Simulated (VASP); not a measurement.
Set up this calculation in VASP 6.6.1, as the native input.

```
Task                   : single point
Functional             : PBE
Potentials or basis    : VASP PAW PBE potentials, release 64 (Cd, Ga_d)
Cutoff                 : 520 eV
k mesh                 : 6 × 6 × 6
Occupations            : gaussian, width 0.1 eV
Spin                   : no spin polarisation
Dipole correction      : no
Further INCAR settings : ALGO = Fast; EDIFF = 1e-06; NBANDS = 34
```

The structure of CdGa3 lies in POSCAR:

```
CdGa3
1.0
   -1.6501358039      4.9761386130      2.5402439675
    1.6501358039     -4.9761386130      2.5402439675
    1.6501358039      4.9761386130     -2.5402439675
Cd Ga
1 3
Direct
    0.8382603800      0.3382603800      0.5000000000
    0.3383501700      0.3383501700      0.0000000000
    0.2472448000      0.9950277300      0.2522170700
    0.7428106600      0.9950277300      0.7477829300
```

The cell comes from a database or a generator and needn't be the stable form of this composition.

The cell isn't the ideal one: Mg replaced by Cd, lengths x 1.004, strained and moved within the space group.

One way to write it, as run:

INCAR

```
PREC = Accurate ; ENCUT = 520
EDIFF = 1E-6 ; ISMEAR = 0
SIGMA = 0.1 ; LREAL = F
LASPH = T ; NELM = 100
ALGO = Fast ; ISIF = 2
LWAVE = F ; LCHARG = F
GGA = PE ; NBANDS = 34
```

KPOINTS

```
regular mesh
0
Gamma
  6 6 6
```

Potentials or basis: VASP PAW PBE potentials, release 64 (Cd, Ga_d).

Command:

```bash
$ cat potpaw_PBE.64/Cd/POTCAR potpaw_PBE.64/Ga_d/POTCAR > POTCAR
$ mpirun -np 1 vasp_std > vasp.out
```

It gave:

```yaml
Pressure: -0.6 GPa
Largest_force: 0.075 eV/Å
Band_gap_on_the_k_mesh: none (metal or under the smearing width)
```

Caveat: the k mesh is coarse (spacing up to 0.38 Å⁻¹), so the values aren't converged.

It took 110 s on 1 thread of Intel(R) Xeon(R) 6975P-C (Granite Rapids), with other jobs on the host, peak memory 0.38 GiB.
